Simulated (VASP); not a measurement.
# Al in VASP: further runs

The runs below take Al through single point, relaxation of the atoms, with PBE.

All numbers are computed with VASP 6.6.1; they aren't measurements. Logs are shortened: lines on timing, memory, paths and dates and some standing lists are left out, and cuts for length are marked.

## (1) The cell of the first run

The cell holds a slab with vacuum, 8 atoms: a = 2.854 Å, b = 2.854 Å, c = 30.418 Å, α = 90.00°, β = 90.00°, γ = 120.00°.

## (2) Single point, PBE

The input, INCAR:

```
PREC = Accurate
ENCUT = 520
EDIFF = 1E-6
ISMEAR = 0
SIGMA = 0.1
LREAL = F
LASPH = T
NELM = 80
ALGO = Normal
ISIF = 2
LWAVE = F
LCHARG = F
LDIPOL = T
IDIPOL = 3
DIPOL = 0.5 0.5 0.500
GGA = PE
NBANDS = 22
```

The input, KPOINTS:

```
Automatic mesh
0
Gamma
  12 12 1
```

The input, POSCAR:

```
Al
1.0
    2.8535431553      0.0000000000      0.0000000000
   -1.4267715776      2.4712408633      0.0000000000
    0.0000000000      0.0000000000     30.4175525083
Al
8
Direct
    0.3333333333      0.6666666667      0.2301302841
    0.0000000000      0.0000000000      0.3072359172
    0.6666666667      0.3333333333      0.3843415503
    0.0000000000      0.0000000000      0.4614471834
    0.3333333333      0.6666666667      0.5379472556
    0.0000000000      0.0000000000      0.6154600374
    0.6666666667      0.3333333333      0.6929910885
    0.0000000000      0.0000000000      0.7717560171
```

Potentials or basis: VASP PAW PBE potentials, release 64 (Al).

Run with:

```sh
cat potpaw_PBE.64/Al/POTCAR > POTCAR
mpirun -np 1 vasp_std > vasp.out
```

OUTCAR:

```text
PREC = Accurate
   ENCUT = 520
   EDIFF = 1E-6
   ISMEAR = 0
   LREAL = F
   LASPH = T
   NELM = 80
   ISIF = 2
   GGA = PE

 ion  position               nearest neighbor table
   1  0.333  0.667  0.230-   2 2.87   2 2.87   2 2.87
   2  0.000  0.000  0.307-   3 2.87   1 2.87   3 2.87   1 2.87   3 2.87   1 2.87
   3  0.667  0.333  0.384-   2 2.87   4 2.87   2 2.87   4 2.87   2 2.87   4 2.87
   4  0.000  0.000  0.461-   5 2.85   5 2.85   5 2.85   3 2.87   3 2.87   3 2.87
   5  0.333  0.667  0.538-   4 2.85   4 2.85   4 2.85   6 2.88   6 2.88   6 2.88
   6  0.000  0.000  0.615-   5 2.88   5 2.88   5 2.88   7 2.88   7 2.88   7 2.88
   7  0.667  0.333  0.693-   6 2.88   6 2.88   6 2.88   8 2.91   8 2.91   8 2.91
   8  0.000  0.000  0.772-   7 2.91   7 2.91   7 2.91

  LATTYP: Found a hexagonal cell.
 ALAT       =     2.8535431553
 C/A-ratio  =    10.6595733279

  Lattice vectors:

 A1 = (   2.8535431553,   0.0000000000,   0.0000000000)
 A2 = (  -1.4267715776,   2.4712408633,   0.0000000000)
 A3 = (   0.0000000000,   0.0000000000,  30.4175525083)

Analysis of symmetry for initial positions (statically):
=====================================================================
 Subroutine PRICEL returns:
 Original cell was already a primitive cell.

 Routine SETGRP: Setting up the symmetry group for a
 hexagonal supercell.

 Subroutine GETGRP returns: Found  6 space group operations
 (whereof  6 operations were pure point group operations)
 out of a pool of 24 trial point group operations.

The static configuration has the point symmetry C_3v.

Analysis of symmetry for dynamics (positions and initial velocities):
=====================================================================
 Subroutine PRICEL returns:
 Original cell was already a primitive cell.

 Routine SETGRP: Setting up the symmetry group for a
 hexagonal supercell.

 Subroutine GETGRP returns: Found  6 space group operations
 (whereof  6 operations were pure point group operations)
 out of a pool of 24 trial point group operations.

The dynamic configuration has the point symmetry C_3v.

 Subroutine INISYM returns: Found  6 space group operations
 (whereof  6 operations are pure point group operations),
 and found     1 'primitive' translations

----------------------------------------------------------------------------------------

                                     Primitive cell

  volume of cell :     214.4983

  direct lattice vectors                    reciprocal lattice vectors
     2.853543155  0.000000000  0.000000000     0.350441520  0.202327506  0.000000000
    -1.426771578  2.471240863  0.000000000     0.000000000  0.404655012  0.000000000
     0.000000000  0.000000000 30.417552508     0.000000000  0.000000000  0.032875755

  length of vectors
     2.853543155  2.853543155 30.417552508     0.404655012  0.404655012  0.032875755

  position of ions in fractional coordinates (direct lattice)
     0.333333333  0.666666667  0.230130284
     0.000000000  0.000000000  0.307235917
     0.666666667  0.333333333  0.384341550
     0.000000000  0.000000000  0.461447183
     0.333333333  0.666666667  0.537947256
     0.000000000  0.000000000  0.615460037
     0.666666667  0.333333333  0.692991089
     0.000000000  0.000000000  0.771756017

  ion indices of the primitive-cell ions
   primitive index   ion index
                 1           1
                 2           2
                 3           3
                 4           4
                 5           5
                 6           6
                 7           7
                 8           8

----------------------------------------------------------------------------------------

 KPOINTS: Automatic mesh

Automatic generation of k-mesh.
 Grid dimensions read from file:
 generate k-points for:   12   12    1

 Generating k-lattice:

  Cartesian coordinates                     Fractional coordinates (reciprocal lattice)
     0.029203460  0.016860625  0.000000000     0.083333333  0.000000000  0.000000000
     0.000000000  0.033721251  0.000000000     0.000000000  0.083333333  0.000000000
     0.000000000  0.000000000  0.032875755     0.000000000  0.000000000  1.000000000

  Length of vectors
     0.033721251  0.033721251  0.032875755

  Shift w.r.t. Gamma in fractional coordinates (k-lattice)
     0.000000000  0.000000000  0.000000000

 Subroutine IBZKPT returns following result:
 ===========================================

 Found     19 irreducible k-points:

 Following reciprocal coordinates:
            Coordinates               Weight
  0.000000  0.000000  0.000000      1.000000
  0.083333 -0.000000  0.000000      6.000000
  0.166667  0.000000  0.000000      6.000000
  0.250000 -0.000000  0.000000      6.000000
  0.333333  0.000000  0.000000      6.000000
  0.416667 -0.000000  0.000000      6.000000
[... 11 lines left out ...]
  0.333333  0.250000  0.000000     12.000000
  0.333333  0.333333  0.000000      2.000000
   k-points           NKPTS =     19   k-points in BZ     NKDIM =     19   number of bands    NBANDS=     22
   number of dos      NEDOS =    301   number of ions     NIONS =      8
   total plane-waves  NPLWV = 138240
   dimension x,y,z NGX =    24 NGY =   24 NGZ =  240
   dimension x,y,z NGXF=    48 NGYF=   48 NGZF=  480
   ions per type =               8
   NGX,Y,Z   is equivalent  to a cutoff of  13.98, 13.98, 13.12 a.u.
   NGXF,Y,Z  is equivalent  to a cutoff of  27.96, 27.96, 26.23 a.u.
 SYSTEM =  unknown system
   PREC   = accura    normal or accurate (medium, high low for compatibility)
   ISTART =      0    job   : 0-new  1-cont  2-samecut
   ICHARG =      2    charge: 1-file 2-atom 10-const
   ISPIN  =      1    spin polarized calculation?
   LNONCOLLINEAR =      F non collinear calculations
   LSORBIT =      F    spin-orbit coupling
   LASPH  =      T    aspherical Exc in radial PAW
   ENCUT  =  520.0 eV  38.22 Ry    6.18 a.u.   5.31  5.31 56.56*2*pi/ulx,y,z
   NELM   =     80;   NELMIN=  2; NELMDL= -5     # of ELM steps
   EDIFF  = 0.1E-05   stopping-criterion for ELM
   LREAL  =      F    real-space projection
   EDIFFG = 0.1E-04   stopping-criterion for IOM
   NSW    =      0    number of steps for IOM
   IBRION =     -1    ionic relax: 0-MD 1-quasi-New 2-CG
   NFREE  =      0    steps in history (QN), initial steepest desc. (CG)
   ISIF   =      2    stress and relaxation
   ISYM   =      2    0-nonsym 1-usesym 2-fastsym
   POTIM  = 0.5000    time-step for ionic-motion
   TEBEG  =    0.0;   TEEND  =   0.0 temperature during run
   PSTRESS=    0.0 pullay stress
   NELECT =      24.0000    total number of electrons
   NUPDOWN=      -1.0000    fix difference up-down
   EMIN   =  10.00;   EMAX   =-10.00  energy-range for DOS
   EFERMI =   0.00;   METHOD = LEGACY
   ISMEAR =     0;   SIGMA  =   0.10  broadening in eV -4-tet -1-fermi 0-gaus
   EFERMI_NEDOS =   21; number of points for ismear=-14 and -15
   IALGO  =     38    algorithm
   IMIX   =      4    mixing-type and parameters
     AMIX     =   0.40;   BMIX     =  1.00
     AMIX_MAG =   1.60;   BMIX_MAG =  1.00
  volume/ion in A,a.u.               =      26.81       180.94
  Fermi-wavevector in a.u.,A,eV,Ry     =   0.788867  1.490743  8.467065  0.622312
  Thomas-Fermi vector in A             =   1.893895
   LORBIT       =      0    0 simple, 1 ext, 2 COOP (PROOUT), +10 PAW based schemes
   GGA     = PE    functional components
   LHFCALC =     F    Hartree Fock is set to
   AEXX    =    0.0000 exact exchange contribution
   IVDW    =     0    specifies the selected vdW correction
   LEPSILON=     F    determine dielectric tensor
   LRPA    =     F    only Hartree local field effects (RPA)
 non-spin polarized calculation
 Gauss-broadening in eV      SIGMA  =   0.10
  energy-cutoff  :      520.00
  volume of cell :      214.50
 maximum number of plane-waves:      5809
 NGX is ok and might be reduce to    24
   NGX = 11   NGY = 11   NGZ =113

 dipolmoment           0.000000      0.000000      0.000866 electrons x Angstroem

 number of electron      24.0000000 magnetization

 dipolmoment           0.000000      0.000000     -0.001573 electrons x Angstroem

 Free energy of the ion-electron system (eV)
  ---------------------------------------------------
  ext. energy  EPLUGINS =         0.00000000
  ---------------------------------------------------
  free energy    TOTEN  =       -29.18600892 eV

  energy without entropy =      -29.17603376  energy(sigma->0) =      -29.18102134

 E-fermi :   3.3248     XC(G=0):  -6.9043

 val. band max:        3.2609174163   @ k =   0.1667   0.0000   0.0000
 cond. band min:       3.3817337206   @ k =   0.2500   0.2500   0.0000
 fundamental gap:      0.1208163043
 Fermi energy:         3.3248299144

 k-point     1 :       0.0000    0.0000    0.0000
  band No.  band energies     occupation
      1      -7.6028      2.00000
      2      -7.3010      2.00000
      3      -6.8412      2.00000
      4      -6.1777      2.00000
      5      -5.3729      2.00000
      6      -4.3844      2.00000
[... 14 lines left out ...]
     21      13.4501      0.00000
     22      14.2433      0.00000

 k-point     2 :       0.0833   -0.0000    0.0000
  band No.  band energies     occupation
      1      -7.4346      2.00000
      2      -7.1331      2.00000
      3      -6.6738      2.00000
      4      -6.0109      2.00000
      5      -5.2069      2.00000
      6      -4.2193      2.00000
[... 14 lines left out ...]
     21      11.9396      0.00000
     22      12.2848      0.00000

 k-point     3 :       0.1667    0.0000    0.0000
  band No.  band energies     occupation
      1      -6.9314      2.00000
      2      -6.6308      2.00000
      3      -6.1729      2.00000
      4      -5.5119      2.00000
      5      -4.7103      2.00000
      6      -3.7254      2.00000
[... 14 lines left out ...]
     21       9.8586      0.00000
     22      10.5425      0.00000

 k-point     4 :       0.2500   -0.0000    0.0000
  band No.  band energies     occupation
      1      -6.0968      2.00000
      2      -5.7976      2.00000
      3      -5.3421      2.00000
      4      -4.6843      2.00000
      5      -3.8868      2.00000
      6      -2.9070      2.00000
[... 14 lines left out ...]
     21       8.8275      0.00000
     22       9.5150      0.00000

 k-point     5 :       0.3333    0.0000    0.0000
  band No.  band energies     occupation
      1      -4.9367      2.00000
      2      -4.6395      2.00000
      3      -4.1875      2.00000
      4      -3.5347      2.00000
      5      -2.7438      2.00000
      6      -1.7730      2.00000
[... 292 lines left out ...]
 k-point    17 :       0.2500    0.2500    0.0000
  band No.  band energies     occupation
      1      -3.1335      2.00000
      2      -2.8397      2.00000
      3      -2.3941      2.00000
      4      -1.7511      2.00000
      5      -0.9747      2.00000
      6      -0.0293      2.00000
[... 14 lines left out ...]
     21       5.7731      0.00000
     22       5.9421      0.00000

 k-point    18 :       0.3333    0.2500    0.0000
  band No.  band energies     occupation
      1      -1.5173      2.00000
      2      -1.2283      2.00000
      3      -0.7928      2.00000
      4      -0.1717      2.00000
      5       0.3834      2.00000
      6       0.5136      2.00000
[... 14 lines left out ...]
     21       5.3621      0.00000
     22       5.6187      0.00000

 k-point    19 :       0.3333    0.3333    0.0000
  band No.  band energies     occupation
      1       0.1357      2.00000
      2       0.2820      2.00000
      3       0.2823      2.00000
      4       0.4082      2.00000
      5       0.5554      2.00000
      6       0.5626      2.00000
[... 14 lines left out ...]
     21       4.9107      0.00000
     22       5.8514      0.00000

------------------------ aborting loop because EDIFF is reached ----------------------------------------

 vacuum level on the upper side and lower side of the slab       (xc-potential included)        -0.181        -0.138

  FORCE on cell =-STRESS in cart. coord.  units (eV):
  Direction    XX          YY          ZZ          XY          YZ          ZX
  --------------------------------------------------------------------------------------
  -------------------------------------------------------------------------------------
  Total       -1.3861830     -1.3861830      0.2181152     -0.0000000     -0.0000000     -0.0000000
  in kB      -10.3539807    -10.3539807      1.6291936     -0.0000000     -0.0000000     -0.0000000
  external PRESSURE =      -6.3595893 kB  Pullay stress =       0.0000000 kB

 VOLUME and BASIS-vectors are now :
 -----------------------------------------------------------------------------
  energy-cutoff  :      520.00
  volume of cell :      214.50
      direct lattice vectors                 reciprocal lattice vectors
     2.853543155  0.000000000  0.000000000     0.350441520  0.202327506  0.000000000
    -1.426771578  2.471240863  0.000000000     0.000000000  0.404655012  0.000000000
     0.000000000  0.000000000 30.417552508     0.000000000  0.000000000  0.032875755

 POSITION                                       TOTAL-FORCE (eV/Angst)
 -----------------------------------------------------------------------------------
     -0.00000      1.64749      7.00000         0.000000      0.000000     -0.043811
      0.00000      0.00000      9.34536         0.000000     -0.000000      0.019413
      1.42677      0.82375     11.69073        -0.000000     -0.000000      0.007889
      0.00000      0.00000     14.03609         0.000000     -0.000000      0.012421
     -0.00000      1.64749     16.36304         0.000000     -0.000000      0.002319
      0.00000      0.00000     18.72079         0.000000     -0.000000     -0.000233
      1.42677      0.82375     21.07909        -0.000000     -0.000000     -0.001119
      0.00000      0.00000     23.47493        -0.000000      0.000000      0.003120
 -----------------------------------------------------------------------------------
    total drift:                                0.000000     -0.000000      0.000029

  FREE ENERGIE OF THE ION-ELECTRON SYSTEM (eV)
  ---------------------------------------------------
  free  energy   TOTEN  =       -29.1860089161 eV

  energy  without entropy=      -29.1760337580  energy(sigma->0) =      -29.18102134

 vacuum level on the upper side and lower side of the slab         7.310         7.358
```

It took 4.9 min on 1 thread of Intel Xeon 8259CL, shared host; peak memory 0.37 GiB.

What came out:

* Free energy: -29.1860 eV
* Largest force: 0.044 eV/Å
* Band gap on the k mesh: zero (band 12 reaches 5.64 eV, above the bottom of band 13 at 2.42 eV)

Forces in eV/Å, atoms in the order of the input:
```
Al   0.000  0.000 -0.044
Al   0.000  0.000  0.019
Al   0.000  0.000  0.008
Al   0.000  0.000  0.012
Al   0.000  0.000  0.002
Al   0.000  0.000  0.000
Al   0.000  0.000 -0.001
Al   0.000  0.000  0.003
```

## (3) Relaxation of the atoms, PBE

The input, INCAR:

```
  PREC = Accurate
  ENCUT = 520
  EDIFF = 1E-6
  ISMEAR = 0
  SIGMA = 0.1
  LREAL = F
  LASPH = T
  NELM = 80
  ALGO = Normal
  ISIF = 2
  LWAVE = F
  LCHARG = F
  LDIPOL = T
  IDIPOL = 3
  DIPOL = 0.5 0.5 0.500
  GGA = PE
  IBRION = 2
  NSW = 70
  EDIFFG = -0.03
```

KPOINTS is that of step 2.

The input, POSCAR:

```
Al
1.0
    2.8535431553      0.0000000000      0.0000000000
   -1.4267715777      2.4712408633      0.0000000000
    0.0000000000      0.0000000000     30.4175525079
Al
8
Selective dynamics
Direct
    0.3333333333      0.6666666667      0.2301302841  F F F
    0.0000000000      0.0000000000      0.3072359172  F F F
    0.6666666667      0.3333333333      0.3843415503  F F F
    0.0000000000      0.0000000000      0.4614471834  F F F
    0.3333333333      0.6666666667      0.5385528166  T T T
    0.0000000000      0.0000000000      0.6156584497  T T T
    0.6666666667      0.3333333333      0.6927640828  T T T
    0.0000000000      0.0000000000      0.7698697159  T T T
```

Potentials or basis: VASP PAW PBE potentials, release 64 (Al).

Run with:

```sh
cat potpaw_PBE.64/Al/POTCAR > POTCAR
mpirun -np 1 vasp_std > vasp.out
```

Run time: 9.4 min. Hardware: 1 thread of AMD EPYC 7R13, shared host; peak memory 0.36 GiB.

Results (log left out):

```
Free energy               : -29.1858 eV
Energy gained by relaxing : 0.5 meV/atom
Ionic steps               : 5
Band gap on the k mesh    : zero (band 12 reaches 5.63 eV, above the bottom of band 13 at 2.41 eV)
```

Step by step:
```tsv
step	energy change (eV)	largest force on free atoms (eV/Å)	pressure (GPa)
1	0.0000	0.1246	-0.49
2	-0.0013	0.0962	-0.51
3	-0.0025	0.0725	-0.54
4	-0.0030	0.0523	-0.55
5	-0.0037	0.0146	-0.59
```

Final structure:
```xyz
8
Lattice="2.8535 0.0000 0.0000 -1.4268 2.4712 0.0000 0.0000 0.0000 30.4176" Properties=species:S:1:pos:R:3 pbc="T T T"
Al    0.0000    1.6475    7.0000
Al    0.0000    0.0000    9.3454
Al    1.4268    0.8237   11.6907
Al    0.0000    0.0000   14.0361
Al    0.0000    1.6475   16.3609
Al    0.0000    0.0000   18.7088
Al    1.4268    0.8237   21.0607
Al    0.0000    0.0000   23.4550
```

Levels at points of the mesh, in eV from the Fermi level:
| k point | band 7 | band 8 | band 9 | band 10 | band 11 | band 12 | band 13 | band 14 | band 15 | band 16 |
| --- | --- | --- | --- | --- | --- | --- | --- | --- | --- | --- |
| (0.00, 0.00, 0.00) | -6.57 | -5.22 | -3.89 | -2.29 | -0.67 | 0.98 | 2.49 | 3.64 | 3.95 | 5.35 |
| (0.50, 0.00, 0.00) | -3.72 | -3.64 | -2.81 | -2.72 | -2.02 | -1.69 | -0.75 | -0.58 | 0.56 | 0.71 |
